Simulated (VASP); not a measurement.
# Ac (Fm-3m) in VASP: notebook

Ac is run at these levels: PBE+U, revPBE+D3(BJ); tasks: single point.

Everything below comes from runs of VASP 6.6.1. Logs are shortened: lines on timing, memory, paths and dates and some standing lists are left out, and cuts for length are marked.

### Step 1. The cell of the first run

Symmetry: Fm-3m, No. 225, cubic system. The conventional cell has a = 5.311 Å, b = 5.311 Å, c = 5.311 Å, α = 90.00°, β = 90.00°, γ = 90.00°. Within 4.9 Å of Ac (site symmetry m-3m) lie 12 Ac at 3.76 Å.

### Step 2. Single point, PBE+U

INCAR

```
SYSTEM = Ac
  PREC = Accurate
  ENCUT = 500
  EDIFF = 1E-6
  ISMEAR = -1
  SIGMA = 0.05
  LREAL = .FALSE.
  LASPH = .TRUE.
  NELM = 200
  ALGO = Normal
  ISIF = 2
  LWAVE = .FALSE.
  LCHARG = .FALSE.
  LMAXMIX = 6
  LDAU = .TRUE.
  LDAUTYPE = 2
  LDAUL = 3
  LDAUU = 6
  LDAUJ = 0
  LDAUPRINT = 1
  GGA = PE
  NBANDS = 12
  GGA_COMPAT = .FALSE.
```

KPOINTS

```
regular mesh
0
G
  9 9 9
  0 0 0
```

POSCAR

```
Ac
1.0
    0.0000000000      2.6555000000      2.6555000000
    2.6555000000      0.0000000000      2.6555000000
    2.6555000000      2.6555000000      0.0000000000
Ac
1
Direct
    0.0000000000      0.0000000000      0.0000000000
```

Potentials or basis: VASP PAW PBE potentials, release 64 (Ac).

The run is started by

```console
$ cat potpaw_PBE.64/Ac/POTCAR > POTCAR
$ mpirun -np 1 vasp_std > vasp.out
```

OUTCAR:

```text
SYSTEM = Ac
   PREC = Accurate
   ENCUT = 500
   EDIFF = 1E-6
   ISMEAR = -1
   LREAL = .FALSE.
   LASPH = .TRUE.
   NELM = 200
   ISIF = 2
   GGA = PE

 ion  position               nearest neighbor table
   1  0.000  0.000  0.000-

  LATTYP: Found a face centered cubic cell.
 ALAT       =     5.3110000000

  Lattice vectors:

 A1 = (   0.0000000000,   2.6555000000,   2.6555000000)
 A2 = (   2.6555000000,   0.0000000000,   2.6555000000)
 A3 = (   2.6555000000,   2.6555000000,   0.0000000000)

Analysis of symmetry for initial positions (statically):
=====================================================================
 Subroutine PRICEL returns:
 Original cell was already a primitive cell.

 Routine SETGRP: Setting up the symmetry group for a
 face centered cubic supercell.

 Subroutine GETGRP returns: Found 48 space group operations
 (whereof 48 operations were pure point group operations)
 out of a pool of 48 trial point group operations.

The static configuration has the point symmetry O_h .

Analysis of symmetry for dynamics (positions and initial velocities):
=====================================================================
 Subroutine PRICEL returns:
 Original cell was already a primitive cell.

 Routine SETGRP: Setting up the symmetry group for a
 face centered cubic supercell.

 Subroutine GETGRP returns: Found 48 space group operations
 (whereof 48 operations were pure point group operations)
 out of a pool of 48 trial point group operations.

The dynamic configuration has the point symmetry O_h .

 Subroutine INISYM returns: Found 48 space group operations
 (whereof 48 operations are pure point group operations),
 and found     1 'primitive' translations

----------------------------------------------------------------------------------------

                                     Primitive cell

  volume of cell :      37.4515

  direct lattice vectors                    reciprocal lattice vectors
     0.000000000  2.655500000  2.655500000    -0.188288458  0.188288458  0.188288458
     2.655500000  0.000000000  2.655500000     0.188288458 -0.188288458  0.188288458
     2.655500000  2.655500000  0.000000000     0.188288458  0.188288458 -0.188288458

  length of vectors
     3.755444115  3.755444115  3.755444115     0.326125176  0.326125176  0.326125176

  position of ions in fractional coordinates (direct lattice)
     0.000000000  0.000000000  0.000000000

  ion indices of the primitive-cell ions
   primitive index   ion index
                 1           1

----------------------------------------------------------------------------------------

 KPOINTS: regular mesh

Automatic generation of k-mesh.
 Grid dimensions read from file:
 generate k-points for:    9    9    9

 Generating k-lattice:

  Cartesian coordinates                     Fractional coordinates (reciprocal lattice)
[... 85 lines left out ...]
 LDA+U is selected, type is set to LDAUTYPE =  2
   angular momentum for each species LDAUL =     3
   U (eV)           for each species LDAUU =   6.0
   J (eV)           for each species LDAUJ =   0.0
   GGA     = PE    functional components
   LHFCALC =     F    Hartree Fock is set to
   AEXX    =    0.0000 exact exchange contribution
   IVDW    =     0    specifies the selected vdW correction
   LEPSILON=     F    determine dielectric tensor
   LRPA    =     F    only Hartree local field effects (RPA)
 non-spin polarized calculation
  energy-cutoff  :      500.00
  volume of cell :       37.45
 maximum number of plane-waves:       959
   NGX = 13   NGY = 13   NGZ = 13

atom =   1  type =  1  l = 3

 onsite density matrix

spin component  1

  0.0021  0.0000  0.0007 -0.0000  0.0000  0.0000 -0.0000
  0.0000  0.0039  0.0000  0.0000 -0.0000 -0.0000  0.0000
  0.0007  0.0000  0.0018 -0.0000 -0.0000  0.0000 -0.0000
 -0.0000  0.0000 -0.0000  0.0027 -0.0000  0.0000  0.0000
  0.0000 -0.0000 -0.0000 -0.0000  0.0018 -0.0000 -0.0007
  0.0000 -0.0000  0.0000  0.0000 -0.0000  0.0013 -0.0000
 -0.0000  0.0000 -0.0000  0.0000 -0.0007 -0.0000  0.0021

spin component  2

  0.0021  0.0000  0.0007 -0.0000  0.0000  0.0000 -0.0000
  0.0000  0.0039  0.0000  0.0000 -0.0000 -0.0000  0.0000
  0.0007  0.0000  0.0018 -0.0000 -0.0000  0.0000 -0.0000
 -0.0000  0.0000 -0.0000  0.0027 -0.0000  0.0000  0.0000
  0.0000 -0.0000 -0.0000 -0.0000  0.0018 -0.0000 -0.0007
  0.0000 -0.0000  0.0000  0.0000 -0.0000  0.0013 -0.0000
 -0.0000  0.0000 -0.0000  0.0000 -0.0007 -0.0000  0.0021

 occupancies and eigenvectors

  o =  0.0013  v =  0.0078 -0.0000 -0.0101  0.0000 -0.0083 -0.9999 -0.0064  0.0000  0.0000  0.0000  0.0000  0.0000  0.0000  0.0000      0.0000  0.0000  0.0000  0.0000  0.0000  0.0000  0.0000  0.0000  0.0000  0.0000  0.0000  0.0000  0.0000  0.0000
  o =  0.0013  v =  0.0000  0.0000  0.0000  0.0000  0.0000  0.0000  0.0000  0.0078 -0.0000 -0.0101  0.0000 -0.0083 -0.9999 -0.0064      0.0000  0.0000  0.0000  0.0000  0.0000  0.0000  0.0000  0.0000  0.0000  0.0000  0.0000  0.0000  0.0000  0.0000
  o =  0.0013  v = -0.1640  0.0000  0.2117 -0.0000  0.7616 -0.0136  0.5900  0.0000  0.0000  0.0000  0.0000  0.0000  0.0000  0.0000      0.0000  0.0000  0.0000  0.0000  0.0000  0.0000  0.0000  0.0000  0.0000  0.0000  0.0000  0.0000  0.0000  0.0000
  o =  0.0013  v =  0.0000  0.0000  0.0000  0.0000  0.0000  0.0000  0.0000 -0.1640  0.0000  0.2117 -0.0000  0.7616 -0.0136  0.5900      0.0000  0.0000  0.0000  0.0000  0.0000  0.0000  0.0000  0.0000  0.0000  0.0000  0.0000  0.0000  0.0000  0.0000
  o =  0.0013  v =  0.5900 -0.0000 -0.7616  0.0000  0.2118  0.0095  0.1641  0.0000  0.0000  0.0000  0.0000  0.0000  0.0000  0.0000      0.0000  0.0000  0.0000  0.0000  0.0000  0.0000  0.0000  0.0000  0.0000  0.0000  0.0000  0.0000  0.0000  0.0000
  o =  0.0013  v =  0.0000  0.0000  0.0000  0.0000  0.0000  0.0000  0.0000  0.5900 -0.0000 -0.7616  0.0000  0.2118  0.0095  0.1641      0.0000  0.0000  0.0000  0.0000  0.0000  0.0000  0.0000  0.0000  0.0000  0.0000  0.0000  0.0000  0.0000  0.0000
  o =  0.0027  v =  0.0000  0.0000  0.0000  0.0000  0.0000  0.0000  0.0000 -0.0192  0.0000 -0.0149 -0.9996 -0.0078 -0.0000  0.0101      0.0000  0.0000  0.0000  0.0000  0.0000  0.0000  0.0000  0.0000  0.0000  0.0000  0.0000  0.0000  0.0000  0.0000
  o =  0.0027  v = -0.0192  0.0000 -0.0149 -0.9996 -0.0078 -0.0000  0.0101  0.0000  0.0000  0.0000  0.0000  0.0000  0.0000  0.0000      0.0000  0.0000  0.0000  0.0000  0.0000  0.0000  0.0000  0.0000  0.0000  0.0000  0.0000  0.0000  0.0000  0.0000
  o =  0.0027  v =  0.0000  0.0000  0.0000  0.0000  0.0000  0.0000  0.0000 -0.7895 -0.0000 -0.6115  0.0236  0.0284 -0.0000 -0.0366      0.0000  0.0000  0.0000  0.0000  0.0000  0.0000  0.0000  0.0000  0.0000  0.0000  0.0000  0.0000  0.0000  0.0000
  o =  0.0027  v = -0.7895 -0.0000 -0.6115  0.0236  0.0284 -0.0000 -0.0366  0.0000  0.0000  0.0000  0.0000  0.0000  0.0000  0.0000      0.0000  0.0000  0.0000  0.0000  0.0000  0.0000  0.0000  0.0000  0.0000  0.0000  0.0000  0.0000  0.0000  0.0000
  o =  0.0027  v =  0.0000  0.0000  0.0000  0.0000  0.0000  0.0000  0.0000 -0.0364  0.0000 -0.0282  0.0139 -0.6117 -0.0000  0.7897      0.0000  0.0000  0.0000  0.0000  0.0000  0.0000  0.0000  0.0000  0.0000  0.0000  0.0000  0.0000  0.0000  0.0000
  o =  0.0027  v = -0.0364  0.0000 -0.0282  0.0139 -0.6117 -0.0000  0.7897  0.0000  0.0000  0.0000  0.0000  0.0000  0.0000  0.0000      0.0000  0.0000  0.0000  0.0000  0.0000  0.0000  0.0000  0.0000  0.0000  0.0000  0.0000  0.0000  0.0000  0.0000
  o =  0.0039  v =  0.0000  0.0000  0.0000  0.0000  0.0000  0.0000  0.0000 -0.0000  1.0000 -0.0000  0.0000  0.0000 -0.0000 -0.0000      0.0000  0.0000  0.0000  0.0000  0.0000  0.0000  0.0000  0.0000  0.0000  0.0000  0.0000  0.0000  0.0000  0.0000
  o =  0.0039  v = -0.0000  1.0000 -0.0000  0.0000  0.0000 -0.0000 -0.0000  0.0000  0.0000  0.0000  0.0000  0.0000  0.0000  0.0000      0.0000  0.0000  0.0000  0.0000  0.0000  0.0000  0.0000  0.0000  0.0000  0.0000  0.0000  0.0000  0.0000  0.0000

 number of electron      11.0000001 magnetization

 Free energy of the ion-electron system (eV)
  ---------------------------------------------------
  ext. energy  EPLUGINS =         0.00000000
  ---------------------------------------------------
  free energy    TOTEN  =        -3.77950671 eV

  energy without entropy =       -3.76598455  energy(sigma->0) =       -3.77274563

 E-fermi :   7.7462     XC(G=0): -10.1812

 val. band max:        7.7368575451   @ k =  -0.3333   0.3333   0.1111
 cond. band min:       7.7745467651   @ k =  -0.4444   0.2222   0.0000
 fundamental gap:      0.0376892200
 Fermi energy:         7.7461990628

 k-point     1 :       0.0000    0.0000    0.0000
  band No.  band energies     occupation
      1     -27.6931      2.00000
      2      -6.4510      2.00000
      3      -6.4510      2.00000
      4      -6.4510      2.00000
      5       3.3895      2.00000
      6       9.3589      0.00000
      7       9.3589      0.00000
      8       9.3589      0.00000
      9      11.6502      0.00000
     10      12.5112      0.00000
     11      12.5112      0.00000
     12      13.8355      0.00000
[... 331 lines left out ...]
 k-point    24 :       0.4444    0.4444    0.0000
  band No.  band energies     occupation
      1     -27.4391      2.00000
      2      -8.4083      2.00000
      3      -7.2090      2.00000
      4      -7.2090      2.00000
      5       5.2366      2.00000
      6       5.9951      2.00000
      7      11.8716      0.00000
      8      13.5577      0.00000
      9      13.5577      0.00000
     10      14.6389      0.00000
     11      15.5871      0.00000
     12      16.2109      0.00000

 [... further k-points ...]

------------------------ aborting loop because EDIFF is reached ----------------------------------------

  FORCE on cell =-STRESS in cart. coord.  units (eV):
  Direction    XX          YY          ZZ          XY          YZ          ZX
  --------------------------------------------------------------------------------------
  -------------------------------------------------------------------------------------
  Total        1.9505576      1.9505576      1.9505576      0.0000000      0.0000000      0.0000000
  in kB       83.4450230     83.4450230     83.4450230      0.0000000      0.0000000      0.0000000
  external PRESSURE =      83.4450230 kB  Pullay stress =       0.0000000 kB

 VOLUME and BASIS-vectors are now :
 -----------------------------------------------------------------------------
  energy-cutoff  :      500.00
  volume of cell :       37.45
      direct lattice vectors                 reciprocal lattice vectors
     0.000000000  2.655500000  2.655500000    -0.188288458  0.188288458  0.188288458
     2.655500000  0.000000000  2.655500000     0.188288458 -0.188288458  0.188288458
     2.655500000  2.655500000  0.000000000     0.188288458  0.188288458 -0.188288458

 POSITION                                       TOTAL-FORCE (eV/Angst)
 -----------------------------------------------------------------------------------
      0.00000      0.00000      0.00000        -0.000000      0.000000      0.000000
 -----------------------------------------------------------------------------------
    total drift:                                0.000000      0.000000     -0.000000

  FREE ENERGIE OF THE ION-ELECTRON SYSTEM (eV)
  ---------------------------------------------------
  free  energy   TOTEN  =        -3.7795067114 eV

  energy  without entropy=       -3.7659845506  energy(sigma->0) =       -3.77274563
```

Run time: 13 s. Hardware: 1 thread of AMD EPYC 7R43 (Zen 3), shared host; peak memory 0.14 GiB.

What came out:

- Free energy: -3.7795 eV
- Pressure: 8.3 GPa
- Band gap on the k mesh: zero (an odd number of electrons rules out a gap without spin polarisation)

Eigenvalues of the final occupation matrices:
```tsv
site	spin	trace	eigenvalues
site 1 f	1	0.02	0.00 0.00 0.00 0.00 0.00 0.00 0.00
site 1 f	2	0.02	0.00 0.00 0.00 0.00 0.00 0.00 0.00
```

Caveat: the cell stands under pressure; spin-orbit coupling is left out, which moves the levels of the heavy elements; U without spin polarisation on a metal has little footing; the U is typed as a test and isn't derived for this compound.

### Step 3. Single point, revPBE+D3(BJ), non-collinear spin, zero start, spin-orbit coupling (38.95 Å³/atom)

This run uses another cell than the first one, of 38.95 Å³/atom.

INCAR

```
SYSTEM = Ac
PREC     = Accurate       ! precision mode
ENCUT    = 500            ! plane-wave cutoff, eV
EDIFF    = 1E-6           ! SCF threshold, eV
ISMEAR   = 1              ! smearing method
SIGMA    = 0.05           ! smearing width, eV
LREAL    = .False.        ! projectors in reciprocal space
LASPH    = .True.         ! aspherical terms in the spheres
NELM     = 200            ! most SCF steps
ALGO     = Normal         ! electronic algorithm
ISIF     = 2              ! what is computed and relaxed
LWAVE    = .False.        ! write WAVECAR
LCHARG   = .False.        ! write CHGCAR
LNONCOLLINEAR= .True.         ! non-collinear magnetism
MAGMOM   = 0 0 0          ! initial moments
LORBIT   = 11             ! projections on sites
LSORBIT  = .True.         ! spin-orbit coupling
GGA_COMPAT= .False.      
LORBMOM  = .True.       
LMAXMIX  = 6              ! l up to which the mixer works
GGA      = RE             ! functional
IVDW     = 12             ! dispersion correction
NBANDS   = 22             ! bands
```

KPOINTS

```
regular mesh
0
Gamma
  7 7 7
  0 0 0
```

POSCAR

```
Ac
1.0
    0.0000000000      2.6904447950      2.6904447950
    2.6904447950      0.0000000000      2.6904447950
    2.6904447950      2.6904447950      0.0000000000
Ac
1
Direct
    0.0000000000      0.0000000000      0.0000000000
```

Potentials or basis: VASP PAW PBE potentials, release 64 (Ac).

The run is started by

```console
$ cat potpaw_PBE.64/Ac/POTCAR > POTCAR
$ mpirun -np 1 vasp_ncl > vasp.out
```

Wall time 48 s (1 thread of AMD EPYC 7R43 (Zen 3), shared host); peak memory 0.23 GiB.

The run converged. Its results:

```yaml
Free_energy: -6.3153 eV
Pressure: 1.3 GPa
Net_moment: 0.00 μB per cell
Valence_electrons_inside_the_program's_atomic_spheres: Ac 8.46
Dispersion_energy_per_atom: -0.757 eV
```

Moments on the atoms (μB; x, y, z):
```
Ac  0.00 0.00 0.00
```

Caveat: the PAW data sets were made with another functional, which shifts forces and pressure a little.

The gap in the log of VASP goes by the Fermi energy; the results here count the filled bands.